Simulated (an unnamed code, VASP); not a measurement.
# Cross-check of ZnS2 between VASP and the unnamed code

Wanted: the spread between two codes on one cell, functional and k mesh. The cell is taken from a series of runs on this material, whose earlier steps may have relaxed, scaled, displaced or heated it; both programs get it as it stands.

Main program and level: unnamed code; plane waves, with VASP 6.6.1 beside it; HSE06.

## Step 1: Set-up

The structure is cubic, space group Pa-3 (No. 205). Conventional cell: a = 5.945 Å, b = 5.945 Å, c = 5.945 Å, α = 90.00°, β = 90.00°, γ = 90.00°. Zn has 6 S at 2.52 Å nearest. Nearest to S lie 1 S at 2.06 Å and 3 Zn at 2.52 Å. Farther neighbours and most contacts between anions are not listed.

As a file:

```cif
data_structure
_symmetry_space_group_name_H-M 'P 1'
_symmetry_Int_Tables_number 1
_cell_length_a 5.9454
_cell_length_b 5.9454
_cell_length_c 5.9454
_cell_angle_alpha 90.000
_cell_angle_beta 90.000
_cell_angle_gamma 90.000
_cell_volume 210.16
loop_
_atom_site_label
_atom_site_type_symbol
_atom_site_fract_x
_atom_site_fract_y
_atom_site_fract_z
_atom_site_occupancy
Zn1 Zn 0.50000 0.50000 0.00000 1
Zn2 Zn 0.50000 0.00000 0.50000 1
Zn3 Zn 0.00000 0.50000 0.50000 1
Zn4 Zn 0.00000 0.00000 0.00000 1
S5 S 0.10025 0.89975 0.39975 1
S6 S 0.89975 0.39975 0.10025 1
S7 S 0.39975 0.10025 0.89975 1
S8 S 0.60025 0.60025 0.60025 1
S9 S 0.89975 0.10025 0.60025 1
S10 S 0.10025 0.60025 0.89975 1
S11 S 0.60025 0.89975 0.10025 1
S12 S 0.39975 0.39975 0.39975 1
```

## Step 2: VASP: single point, HSE06

A single point takes one fixed geometry, so differences don't come from the geometry; what else differs is listed under the comparison.

Lines of VASP's logs that name or quote its potential files are left out.

The run reads the wave functions of an earlier VASP run, which isn't shown here.

The input, INCAR:

```
SYSTEM = ZnS2
PREC = Accurate
ENCUT = 400
EDIFF = 1E-06
NELM = 100
ISMEAR = 0
SIGMA = 0.01
LREAL = .FALSE.
ALGO = Normal
LHFCALC = .TRUE.
AEXX = 0.25
GGA = PE
HFSCREEN = 0.208
LASPH = .TRUE.
NBANDS = 60
PRECFOCK = Fast
LORBIT = 11
LWAVE = .FALSE.
LCHARG = .FALSE.
ISIF = 2
```

The input, POSCAR:

```
ZnS2
1.0
    5.9454304600      0.0000000000      0.0000000000
    0.0000000000      5.9454304600      0.0000000000
    0.0000000000      0.0000000000      5.9454304600
Zn S
4 8
Direct
    0.5000000000      0.5000000000      0.0000000000
    0.5000000000      0.0000000000      0.5000000000
    0.0000000000      0.5000000000      0.5000000000
    0.0000000000      0.0000000000      0.0000000000
    0.1002463900      0.8997536100      0.3997536100
    0.8997536100      0.3997536100      0.1002463900
    0.3997536100      0.1002463900      0.8997536100
    0.6002463900      0.6002463900      0.6002463900
    0.8997536100      0.1002463900      0.6002463900
    0.1002463900      0.6002463900      0.8997536100
    0.6002463900      0.8997536100      0.1002463900
    0.3997536100      0.3997536100      0.3997536100
```

The input, KPOINTS:

```
Automatic mesh
0
Gamma
4 4 4
0 0 0
```

The projector-augmented-wave data sets are Zn and S (PBE family, release 64).

On the command line:

```sh
export OMP_NUM_THREADS=3
mpirun -np 1 vasp_std
```

Numbers of over 12 decimals in the logs are rounded to 6 here.

What it wrote:

```text
[banner, memory and clock lines left out]
running    1 mpi-ranks, on    1 nodes
 distrk:  each k-point on    1 cores,    1 groups
 distr:  one band on    1 cores,    1 groups
 Offloading initialized ...    1 GPUs detected
 POSCAR found type information on POSCAR ZnS
 POSCAR found :  2 types and      12 ions
 LDA part: xc-table for (Slater+PW92), standard interpolation
 found WAVECAR, reading the header
 POSCAR, INCAR and KPOINTS ok, starting setup
 FFT: planning ... GRIDC
 FFT: planning ... GRID_SOFT
 FFT: planning ... GRID
 reading WAVECAR
 the WAVECAR file was read successfully
 initial charge from wavefunction
 entering main loop
       N       E                     dE             d eps       ncg     rms          rms(c)
DAV:   1    -0.525097605234E+02   -0.52510E+02   -0.31959E+00  1696   0.372E+01    0.363E+00
DAV:   2    -0.525100574560E+02   -0.29693E-03   -0.13614E+00  1664   0.117E+01    0.217E+00
DAV:   3    -0.525191335021E+02   -0.90760E-02   -0.15088E-01  1816   0.311E+00    0.132E+00
DAV:   4    -0.525190715052E+02    0.61997E-04   -0.13443E-02  1512   0.768E-01    0.706E-01
DAV:   5    -0.525183748131E+02    0.69669E-03   -0.71634E-04  1588   0.156E-01    0.388E-01
DAV:   6    -0.525181717012E+02    0.20311E-03   -0.27051E-04  1460   0.853E-02    0.220E-01
DAV:   7    -0.525181003548E+02    0.71346E-04   -0.37241E-05  1480   0.276E-02    0.125E-01
DAV:   8    -0.525180728295E+02    0.27525E-04   -0.11531E-05  1428   0.162E-02    0.699E-02
DAV:   9    -0.525180612275E+02    0.11602E-04   -0.27270E-06  1096   0.800E-03    0.397E-02
DAV:  10    -0.525180561016E+02    0.51259E-05   -0.12139E-06   772   0.573E-03    0.230E-02
DAV:  11    -0.525180537934E+02    0.23082E-05   -0.43775E-07   728   0.376E-03    0.139E-02
DAV:  12    -0.525180523856E+02    0.14078E-05   -0.26032E-07   736   0.318E-03    0.854E-03
DAV:  13    -0.525180518734E+02    0.51221E-06   -0.95839E-08   732   0.221E-03
   1 F= -.52518052E+02 E0= -.52518052E+02  d E =-.462458E-13
```

From OUTCAR (step 2):

```text
ion  position               nearest neighbor table
   1  0.500  0.500  0.000-   8 2.52  12 2.52   6 2.52  10 2.52  11 2.52   7 2.52
   2  0.500  0.000  0.500-   7 2.52  11 2.52   8 2.52   9 2.52   5 2.52  12 2.52
   3  0.000  0.500  0.500-   6 2.52  10 2.52   8 2.52   9 2.52   5 2.52  12 2.52
   4  0.000  0.000  0.000-   5 2.52   9 2.52   7 2.52   6 2.52  10 2.52  11 2.52
   5  0.100  0.900  0.400-   9 2.06   4 2.52   2 2.52   3 2.52
   6  0.900  0.400  0.100-  10 2.06   3 2.52   4 2.52   1 2.52
   7  0.400  0.100  0.900-  11 2.06   2 2.52   4 2.52   1 2.52
   8  0.600  0.600  0.600-  12 2.06   1 2.52   3 2.52   2 2.52
   9  0.900  0.100  0.600-   5 2.06   4 2.52   2 2.52   3 2.52
  10  0.100  0.600  0.900-   6 2.06   3 2.52   4 2.52   1 2.52
  11  0.600  0.900  0.100-   7 2.06   2 2.52   4 2.52   1 2.52
  12  0.400  0.400  0.400-   8 2.06   1 2.52   3 2.52   2 2.52

  LATTYP: Found a simple cubic cell.
 ALAT       =     5.9454304600

 Subroutine GETGRP returns: Found 24 space group operations
 (whereof  6 operations were pure point group operations)

The static configuration has the point symmetry S_6 .
 The point group associated with its full space group is T_h .

 Found     11 irreducible k-points:

   k-points           NKPTS =     11   k-points in BZ     NKDIM =     64   number of bands    NBANDS=     60

   dimension x,y,z NGX =    40 NGY =   40 NGZ =   40
   dimension x,y,z NGXF=    80 NGYF=   80 NGZF=   80

   ENCUT  =  400.0 eV  29.40 Ry    5.42 a.u.   9.70  9.70  9.70*2*pi/ulx,y,z

   NELECT =      96.0000    total number of electrons

 k-points in reciprocal lattice and weights: Automatic mesh
   0.00000000  0.00000000  0.00000000       0.016
   0.25000000  0.00000000  0.00000000       0.094
   0.50000000  0.00000000  0.00000000       0.047
   0.25000000  0.25000000  0.00000000       0.188
   0.50000000  0.25000000  0.00000000       0.094
  -0.25000000  0.50000000  0.00000000       0.094
   0.50000000  0.50000000  0.00000000       0.047
   0.25000000  0.25000000  0.25000000       0.125
   0.50000000  0.25000000  0.25000000       0.188
   0.50000000  0.50000000  0.25000000       0.094
   0.50000000  0.50000000  0.50000000       0.016

  exchange ACFDT corr.  =         0.00000000  see jH, gK, PRB 81, 115126

 average (electrostatic) potential at core
       1 -26.7939       2 -26.7939       3 -26.7939       4 -26.7939       5 -83.7899
       6 -83.7899       7 -83.7899       8 -83.7899       9 -83.7899      10 -83.7899
      11 -83.7899      12 -83.7899

 E-fermi :   4.3346

 k-point     1 :       0.0000    0.0000    0.0000
  band No.  band energies     occupation
    ...
     44       3.5386      2.00000
     45       3.5386      2.00000
     46       3.5386      2.00000
     47       4.2877      2.00000
     48       4.2877      2.00000
     49       7.1888      0.00000
     50       7.9070      0.00000
     51       8.4620      0.00000
     52       8.4620      0.00000
     53       8.4620      0.00000
    ...

 k-point     2 :       0.2500    0.0000    0.0000
  band No.  band energies     occupation
    ...
     44       3.2224      2.00000
     45       3.2788      2.00000
     46       3.3250      2.00000
     47       3.7654      2.00000
     48       4.2480      2.00000
     49       7.2557      0.00000
     50       7.4132      0.00000
     51       7.9563      0.00000
     52       8.0601      0.00000
     53       8.8193      0.00000
    ...

 k-point     3 :       0.5000    0.0000    0.0000
  band No.  band energies     occupation
    ...
     44       2.2672      2.00000
     45       2.4039      2.00000
     46       2.4039      2.00000
     47       4.0814      2.00000
     48       4.0814      2.00000
     49       7.3852      0.00000
     50       7.3852      0.00000
     51       7.4229      0.00000
     52       7.4229      0.00000
     53       8.9588      0.00000
    ...

  Total        0.1044765      0.1044765      0.1044765     -0.0000000      0.0000000      0.0000000
  in kB        0.7964878      0.7964878      0.7964878     -0.0000000      0.0000000      0.0000000
  external PRESSURE =       0.7964878 kB  Pullay stress =       0.0000000 kB

  energy-cutoff  :      400.00
  volume of cell :      210.16
      direct lattice vectors                 reciprocal lattice vectors
     5.945430460  0.000000000  0.000000000     0.168196400  0.000000000  0.000000000
     0.000000000  5.945430460  0.000000000     0.000000000  0.168196400  0.000000000
     0.000000000  0.000000000  5.945430460     0.000000000  0.000000000  0.168196400

 POSITION                                       TOTAL-FORCE (eV/Angst)
 -----------------------------------------------------------------------------------
      2.97272      2.97272      0.00000         0.000000      0.000000      0.000000
      2.97272      0.00000      2.97272         0.000000      0.000000      0.000000
      0.00000      2.97272      2.97272         0.000000      0.000000      0.000000
      0.00000      0.00000      0.00000         0.000000      0.000000      0.000000
      0.59601      5.34942      2.37671        -0.129239      0.129239      0.129239
      5.34942      2.37671      0.59601         0.129239      0.129239     -0.129239
      2.37671      0.59601      5.34942         0.129239     -0.129239      0.129239
      3.56872      3.56872      3.56872        -0.129239     -0.129239     -0.129239
      5.34942      0.59601      3.56872         0.129239     -0.129239     -0.129239
      0.59601      3.56872      5.34942        -0.129239     -0.129239      0.129239
      3.56872      5.34942      0.59601        -0.129239      0.129239     -0.129239
      2.37671      2.37671      2.37671         0.129239      0.129239      0.129239
 -----------------------------------------------------------------------------------
    total drift:                               -0.000087     -0.000009     -0.000048

  FREE ENERGIE OF THE ION-ELECTRON SYSTEM (eV)
  ---------------------------------------------------
  free  energy   TOTEN  =       -52.5180518734 eV

  energy  without entropy=      -52.5180518734  energy(sigma->0) =      -52.51805187

 total charge
# of ion       s       p       d       tot
------------------------------------------
    1        0.426   0.387   9.850  10.662
    2        0.426   0.387   9.850  10.662
    3        0.426   0.387   9.850  10.662
    4        0.426   0.387   9.850  10.662
    5        1.337   2.362   0.000   3.699
    6        1.337   2.362   0.000   3.699
    7        1.337   2.362   0.000   3.699
    8        1.337   2.362   0.000   3.699
    9        1.337   2.362   0.000   3.699
   10        1.337   2.362   0.000   3.699
   11        1.337   2.362   0.000   3.699
   12        1.337   2.362   0.000   3.699
--------------------------------------------------
tot         12.402  20.439  39.401  72.242

[... 3 further parts left out ...]
```

The run ends at a pressure of 0.08 GPa, with forces up to 0.22 eV/Å.

(Continued in part 2 of 2.)

[Lines on the potential files, build, host, timing and source positions are cut from VASP's logs without a mark.]

[Logs are printed without paths, hosts, clocks, repeated set-up lines and the standing remarks that a program may print on its own settings, such as how far it seeks lower states.]

[Hosts, paths, dates, database ids (printed as entryN), source tags and the programs' standing remarks are cut or masked in the printed files.]

[VASP runs that did not converge can be left out without a line of their own.]
